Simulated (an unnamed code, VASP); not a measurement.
# Cross-check of MoP between VASP and the unnamed code

One calculation is typed for both programs; each brings its own data sets. How far apart do they land? The structure shown comes from an earlier run, which isn't shown and may have moved the atoms alone.

Calculated with the unnamed code; plane waves, with VASP 6.6.1 beside it; PBEsol.

## (1) Set-up

Symmetry: P-6m2, No. 187, hexagonal system. Conventional cell: a = 3.297 Å, b = 3.297 Å, c = 3.263 Å, α = 90.00°, β = 90.00°, γ = 120.00°. Nearest to Mo lie 6 P at 2.51 Å. P has 6 Mo at 2.51 Å nearest. Farther neighbours are not listed.

## (2) the unnamed code: elastic constants, PBEsol

The unnamed code runs on its default PAW (the set named soft_2) files.

Elastic constants are differences of stresses under small strains, so they test the stress and the mesh.

input.yaml

```yaml
crystal:
  lattice:
    - [3.2971659998, 0.0, 0.0]
    - [-1.6485829999, 2.8554295163, 0.0]
    - [0.0, 0.0, 3.2630648761]
  atoms:
    - { symbol: Mo, position: [0.0, 0.0, 0.0] }
    - { symbol: P, position: [0.3333333333, 0.6666666667, 0.5] }
kpoints:
  mp_grid: { grid: [18, 18, 16] }
hamiltonian:
  xc: pbesol
scf:
  occupations: { method: fermi_dirac, width: 1.0 }
output:
  forces: true
  stress: true
  eigenvalues: true
elastic:
  mode: relaxed_ion
  stencil: two_point
  amplitude: 0.01
```

Started as:

```console
$ dft run input.yaml --threads 4 --pin off --max-ram 16384MiB --backend cpu --events-out ev --progress --plain --runs-dir out
```

Numbers of over 12 decimals in the logs are rounded to 6 here.

Output:

```text
band count auto-derived: 22 (N_el = 19.0; filled up to band 10; 14 by the electrons, moments and atoms)
Engine: dft, aarch64-unknown-linux-gnu
Pseudopotentials: kind: paw
Pseudopotential: Mo, paw, valence charge 14, recommended cutoff 420 eV (normal), Mo.paw
Pseudopotential: P, paw, valence charge 5, recommended cutoff 420 eV (normal), P.paw
Functional definition: PBEsol
  exchange = pbesol_x
  correlation = pbesol_c
Crystal: 2 atoms, lattice volume = 30.721 Å³
Basis set: ecut = 420 eV, 611 PW (Γ), exchange–correlation on 48×48×48 points (8 copies of the dense FFT grid, shifted against one another)
Bands: 22, of which v1, the nominal top of the filled ones, is band 10 counted from 1 (9 counted from 0)
Symmetry: 12 space group operations
Space group: P-6m2 (ITA 187), of the structure as read, at distance tolerance 3.1e-5 Å
k-points: 333 of 5184 (time reversal used)
Non-local potential: Mo, projectors of the file, l = 0: 3, l = 1: 2, l = 2: 2, l = 3: 1
Non-local potential: P, projectors of the file, l = 0: 2, l = 1: 2, l = 2: 2
PAW form: soft (Blöchl's): semilocal exchange-correlation on the pseudo side does not see the compensation charge
PAW frozen core: Mo, regenerated for the run's functional, and the local potential with it (the file was generated under x = pbe(κ = 0.804, μ = 0.219515), c = pbe(β = 0.066725))
PAW frozen core: P, regenerated for the run's functional, and the local potential with it (the file was generated under x = pbe(κ = 0.804, μ = 0.219515), c = pbe(β = 0.066725))
PAW one-centre angular grid: Mo, 590 points (default); XC on 64 Gauss nodes
PAW one-centre angular grid: P, 110 points (default); XC on 64 Gauss nodes
Initial density: superposition of atomic densities (neutral atoms: chi_scale 0, normalization atom), corrected by the library's trained network
Initial wavefunctions: pseudopotential atomic-orbital guess
Functional: x = pbesol(κ = 0.804, μ = 0.123457), c = pbesol(β = 0.046)
SCF iter   1: F=—  HF=-5640.856766 eV  |F-HF|=—  |Δ(HF+E_count)|=         —  Δρ=1.39e-2  dr2=3.97e-2  ethr=1.77e-3  ⟨swp⟩=5.6  Hψ=36934  notcnv=0
preconditioner: auto → none  [metal: Δε(μ)=0.031 eV  Ē_g=15.410 eV  σ=1.000 eV  W_gap=0.01  n_scr=8 (ndim 8)  ℏωp=22.2 eV  f_vac=0.000  D(μ)=1.28/eV (n_scr^D=8)  sad-step TF]
SCF iter   2: F=—  HF=-5640.849820 eV  |F-HF|=—  |Δ(HF+E_count)|=   6.95e-3  Δρ=7.54e-3  dr2=1.30e-2  ethr=2.09e-4  ⟨swp⟩=1.0  Hψ=9990  notcnv=0
SCF iter   3: F=—  HF=-5640.846571 eV  |F-HF|=—  |Δ(HF+E_count)|=   3.25e-3  Δρ=8.80e-4  dr2=2.98e-4  ethr=6.86e-5  ⟨swp⟩=2.0  Hψ=9880  notcnv=0
SCF iter   4: F=—  HF=-5640.846510 eV  |F-HF|=—  |Δ(HF+E_count)|=   6.02e-5  Δρ=2.22e-4  dr2=1.54e-5  ethr=1.57e-6  ⟨swp⟩=1.2  Hψ=7640  notcnv=0
SCF iter   5: F=—  HF=-5640.846506 eV  |F-HF|=—  |Δ(HF+E_count)|=   4.38e-6  Δρ=4.98e-5  dr2=8.05e-7  ethr=8.08e-8  ⟨swp⟩=2.4  Hψ=10154  notcnv=0
SCF iter   6: F=—  HF=-5640.846506 eV  |F-HF|=—  |Δ(HF+E_count)|=   3.05e-7  Δρ=4.70e-6  dr2=3.33e-9  ethr=4.24e-9  ⟨swp⟩=2.0  Hψ=11015  notcnv=0
SCF iter   7: F=—  HF=-5640.846506 eV  |F-HF|=—  |Δ(HF+E_count)|=  4.58e-10  Δρ=8.67e-7  dr2=5.74e-11  ethr=1.75e-11  ⟨swp⟩=2.9  Hψ=12393  notcnv=0
SCF iter   8: F=—  HF=-5640.846506 eV  |F-HF|=—  |Δ(HF+E_count)|=  2.55e-11  Δρ=7.13e-8  dr2=2.12e-12  ethr=3.02e-13 (applied; sched 1.00e-12)  ⟨swp⟩=2.6  Hψ=11092  notcnv=0
SCF iter   9: F=-5640.846506 eV  HF=-5640.846506 eV  |F-HF|=2.73e-12  |Δ(HF+E_count)|=  7.09e-11  Δρ=6.48e-9  dr2=1.78e-14  ethr=1.00e-12  ⟨swp⟩=7.7  Hψ=32023  notcnv=0
SCF 1 converged in 9 iterations: F = -5640.846506 eV  dr2 = 1.78e-14
  greatest PAW one-centre occupation: 0.999 electrons in one spin orbital (limit 2), on the Mo atom at site 0 (counted from 0), in its partial waves of l = 0
Crystal: 2 atoms, lattice volume = 30.414 Å³
Symmetry: 4 space group operations
k-points: 819 of 5184 (time reversal used)
Initial density: handed on by an earlier stage of this run
Initial wavefunctions: pseudopotential atomic-orbital guess (no wavefunctions were taken with the density)
iter 1 solved again at ethr=4.98e-4 eV; its pass at ethr=3.10e-3 eV (dr2=9.45e-2 eV) is discarded
[...]
preconditioner: auto → none  [metal: Δε(μ)=0.002 eV  Ē_g=15.515 eV  σ=1.000 eV  W_gap=0.00  n_scr=8 (ndim 8)  ℏωp=22.3 eV  f_vac=0.000  D(μ)=1.22/eV (n_scr^D=8)]
[...]
SCF 20 converged in 9 iterations: F = -5640.845382 eV  dr2 = 3.00e-21
relax step   3: F+E_penalty+E_count = -5640.84538180 eV  Δ(F+E_penalty+E_count) = -3.931e-9 eV  max|allowed force component| = 7.215e-5 eV/Å  Δτ_max = 0.0000 Å  (9 SCF iters, accepted)
[...]
SCF 21 converged in 8 iterations: F = -5640.845382 eV  dr2 = 1.23e-20
relax step   4: F+E_penalty+E_count = -5640.84538180 eV  Δ(F+E_penalty+E_count) = -2.983e-10 eV  max|allowed force component| = 8.047e-8 eV/Å  Δτ_max = 0.0000 Å  (8 SCF iters, accepted)
[...]
SCF iter   3: F=—  HF=-5640.845382 eV  |F-HF|=—  |Δ(HF+E_count)|=  2.73e-12  Δρ=4.44e-8  dr2=2.41e-13  ethr=3.68e-15 (applied; sched 1.00e-12)  ⟨swp⟩=1.1  Hψ=30415  notcnv=0
iter 4 did not close the SCF: its close was put off for the readings that it lacked (scf_convergence_deferred on its scf_iter line)
SCF iter   4: F=-5640.845382 eV  HF=-5640.845382 eV  |F-HF|=0.00e0  |Δ(HF+E_count)|=  9.09e-13  Δρ=2.93e-8  dr2=9.39e-14  ethr=1.27e-15 (applied; sched 1.00e-12)  ⟨swp⟩=1.1  Hψ=30416  notcnv=0
iter 5 did not close the SCF: its close was put off for the readings that it lacked (scf_convergence_deferred on its scf_iter line)
SCF iter   5: F=-5640.845382 eV  HF=-5640.845382 eV  |F-HF|=0.00e0  |Δ(HF+E_count)|=    0.00e0  Δρ=2.14e-8  dr2=4.85e-14  ethr=5.26e-16 (applied; sched 1.00e-12)  ⟨swp⟩=1.2  Hψ=30599  notcnv=0
iter 6 did not close the SCF: its close was put off for the readings that it lacked (scf_convergence_deferred on its scf_iter line)
SCF iter   6: F=-5640.845382 eV  HF=-5640.845382 eV  |F-HF|=9.09e-13  |Δ(HF+E_count)|=  9.09e-13  Δρ=1.52e-8  dr2=2.42e-14  ethr=5.26e-16 (applied; sched 1.00e-12)  ⟨swp⟩=1.1  Hψ=30432  notcnv=0
iter 7 did not close the SCF: its close was put off for the readings that it lacked (scf_convergence_deferred on its scf_iter line)
SCF iter   7: F=-5640.845382 eV  HF=-5640.845382 eV  |F-HF|=1.82e-12  |Δ(HF+E_count)|=  9.09e-13  Δρ=1.16e-8  dr2=1.42e-14  ethr=5.26e-16 (applied; sched 1.00e-12)  ⟨swp⟩=1.1  Hψ=30412  notcnv=0
SCF iter   8: F=-5640.845382 eV  HF=-5640.845382 eV  |F-HF|=0.00e0  |Δ(HF+E_count)|=    0.00e0  Δρ=4.94e-9  dr2=2.55e-15  ethr=1.00e-12  ⟨swp⟩=2.0  Hψ=72462  notcnv=0
SCF 22 converged in 8 iterations: F = -5640.845382 eV  dr2 = 2.55e-15
SCF converged after 9 iterations
Free energy (F): -5640.846506 eV
Harris-Foulkes:  -5640.846506 eV  (|F-HF|=2.73e-12)
Internal energy: -5636.600924 eV  (E = F + TS)
E sigma→0 (E₀):  -5638.723715 eV
Entropy (-TS):   -4.245582 eV (-2122.791 meV/atom)
Fermi energy:    15.784853 eV
--- Per-component energies (eV) ---
  E_band       = -83.098588
  E_kinetic    = 515.624334
  E_local      = -1081.203570  (includes V_loc(G=0)·N_el)
  E_nonlocal   = 179.814249
  E_hartree    = 373.134738
  E_xc         = -244.206983
  E_vxc        = -290.224921  (∫ρ·V_xc dr)
  E_paw        = -3698.489547  (= ΣΔE_a)
  E_vpaw       = -153.378197  (= ΣTr[D̂ρ^β])
  E_aug_tail   = 0.000047  (compensation charges beyond the density's cutoff)
  E_ewald      = -1681.529585
  E_core_change = 0.255395  (= ΣΔE_core)
  E_smearing   = -4.245582  (= −TS)
  E_closure    = 0.000000  (closes the sum)
  Σ components = -5640.846506   (vs F -5640.846506, Δ=0.00e0)
--- Forces (eV/Å), atoms counted from 1 ---
  atom   1  Mo    -0.00000000     0.00000000    -0.00000000
  atom   2  P     -0.00000000     0.00000000    -0.00000000
  max |Σ_I F_I| component: 2.78e-16 eV/Å
--- Stress (GPa, compression-positive) ---
        0.024033       0.000000      -0.000000
        0.000000       0.024033      -0.000000
       -0.000000      -0.000000       0.024189
  P = ⅓ Tr σ = 0.0241 GPa (0.241 kbar)
--- Band table (eV; the first three rows and the last of 333) ---
  k-point 0: bands = [... 6 lower, 12.7669, 12.7669, 15.0755, 16.1558, 16.1558, 19.6903, 19.6903, 20.9913, ... 8 higher]
  k-point 1: bands = [... 6 lower, 12.7953, 12.7953, 15.0527, 16.0027, 16.0027, 19.8082, 19.8082, 21.0593, ... 8 higher]
  k-point 2: bands = [... 6 lower, 12.8775, 12.8775, 15.0619, 15.6331, 15.6331, 20.0162, 20.0162, 21.2402, ... 8 higher]
  k-point 332: bands = [... 6 lower, 10.4026, 12.6885, 14.6104, 17.3154, 18.7614, 19.6831, 19.7860, 20.4854, ... 8 higher]
--- Elastic constants: 3 strain directions × 2 members + reference (group order 12) ---
  dense FFT box of the reference and of every strained cell: 24×24×24
  strains applied: 11, 33, 23; error gains: componentwise 1.00 (the most a stress slope's error grows in a printed constant), spectral 1.41 (1 for all six strains in a standard setting)
  C = ∂σ_k/∂η_j (tension-positive GPa; Voigt order 11 22 33 23 13 12):
       188.297     96.690    140.907     -0.000     -0.000      0.000
        96.690    188.297    140.907      0.000      0.000     -0.000
       140.884    140.884    270.060     -0.000     -0.000      0.000
        -0.000      0.000     -0.000    117.236      0.000     -0.000
        -0.000      0.000     -0.000      0.000    117.236     -0.000
         0.000     -0.000      0.000     -0.000      0.000     45.803
  reference stress σ⁰ (GPa):     -0.024     -0.024     -0.024      0.000      0.000     -0.000
  C* (energy form; C + prestress term) asymmetry max|C*_kj − C*_jk| = 2.331e-2 GPa — a small one proves nothing (zero by symmetry where the batch's group is 432, −43m or m−3m); a large one is finite-difference/SCF noise where every solve meets its electron count
  moduli (Voigt/Reuss/Hill, GPa): K = 155.96/142.47/149.22   G = 73.93/58.25/66.09   E = 172.77   ν = 0.307
  mechanically stable: yes (min eigenvalue of sym C = 45.80 GPa)
  strain η (Voigt 11):  stress-route row diagonal C_11 = 188.30 GPa, energy-path curvature d²(F+E_count+ΔE)/dδ²/Ω₀ = 188.20 GPa
         δ    σ_11 (GPa)             F (eV)   n_scf  n_hpsi   n_pw
    -1.000e-2      -1.9804       -5640.8446093       8  262330    619   relax 5 steps, max|allowed force component| 2.23e-9 eV/Å
     1.000e-2       1.7856       -5640.8447943       8  266729    634   relax 3 steps, max|allowed force component| 1.50e-5 eV/Å
  strain η (Voigt 33):  stress-route row diagonal C_33 = 270.06 GPa, energy-path curvature d²(F+E_count+ΔE)/dδ²/Ω₀ = 269.93 GPa
         δ    σ_33 (GPa)             F (eV)   n_scf  n_hpsi   n_pw
    -1.000e-2      -2.8253       -5640.8438086       8  116837    617   relax 0 steps, max|allowed force component| 8.33e-17 eV/Å
     1.000e-2       2.5759       -5640.8440291       6   98577    636   relax 0 steps, max|allowed force component| 1.85e-17 eV/Å
  strain η (Voigt 23):  stress-route row diagonal C_44 = 117.24 GPa, energy-path curvature d²(F+E_count+ΔE)/dδ²/Ω₀ = 117.28 GPa
         δ    σ_23 (GPa)             F (eV)   n_scf  n_hpsi   n_pw
    -1.000e-2      -1.1724       -5640.8453818       8  452034    626   relax 3 steps, max|allowed force component| 1.62e-5 eV/Å
     1.000e-2       1.1724       -5640.8453818       8  449989    626   relax 4 steps, max|allowed force component| 8.05e-8 eV/Å
```

The job ended after 4.4 min (4 threads of Arm Neoverse V2, shared host; peak memory 1.2 GiB).

The column dr2 measures how far the density is from self-consistency, as an energy; F and HF (Harris–Foulkes) agree once it is small.

(Part 1 of 2 ends here.)

[Lines on the potential files, build, host, timing and source positions are cut from VASP's logs without a mark.]

[Logs are printed without paths, hosts, clocks, repeated set-up lines and the standing remarks that a program may print on its own settings, such as how far it seeks lower states.]

[Hosts, paths, dates, database ids (printed as entryN), source tags and the programs' standing remarks are cut or masked in the printed files.]

[VASP runs that did not converge can be left out without a line of their own.]
